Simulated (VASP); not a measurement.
The system is ScPd.

```xyz
2
Lattice="3.2830 0.0000 0.0000 0.0000 3.2830 0.0000 0.0000 0.0000 3.2830" Properties=species:S:1:pos:R:3 pbc="T T T"
Pd    0.0000    0.0000    0.0000
Sc    1.6415    1.6415    1.6415
```

| Property | Result |
| --- | --- |
| Program | VASP 6.6.1 |
| Task | relaxation of cell and atoms |
| Functional | LDA |
| Potentials or basis | VASP PAW LDA potentials, release 64 (Pd, Sc_sv) |
| Cutoff | 600 eV |
| k mesh | 8 × 8 × 8 |
| Occupations | gaussian, width 0.05 eV |
| Spin | no spin polarisation |
| Hubbard terms | Pd d U = 5.3 eV, J = 1.0 eV, Sc d U = 3.5 eV, J = 1.0 eV |

At the start: pressure -4.3 GPa; volume 17.69 Å³/atom.

Problem. How do energy, volume and symmetry change on relaxing?

Solution. Over 3 steps the energy falls by 8.4 meV/atom and the volume is 17.08 Å³/atom (-3.4 %); space group Pm-3m (No. 221, to 0.05 Å).

Step by step:
| step | energy change (eV) | largest force (eV/Å) | pressure (GPa) | volume (Å³) |
| --- | --- | --- | --- | --- |
| 1 | 0.0000 | 0.0000 | -4.25 | 35.38 |
| 2 | -0.0005 | 0.0000 | 4.76 | 33.03 |
| 3 | -0.0168 | 0.0000 | 0.00 | 34.17 |

Final structure:
```
Pd Sc
1.0
     3.24496    0.00000    0.00000
     0.00000    3.24496    0.00000
     0.00000    0.00000    3.24496
Pd Sc
1 1
Direct
  0.00000 0.00000 0.00000
  0.50000 0.50000 0.50000
```

Caveat: U without spin polarisation on a metal has little footing; the U is typed as a test and isn't derived for this compound.

The LDA+U cell relaxation behind this (2 atoms in its input) took 90 s on one MPI rank of Intel Xeon Platinum 8375C (Ice Lake). The host was shared, so the time is rough.
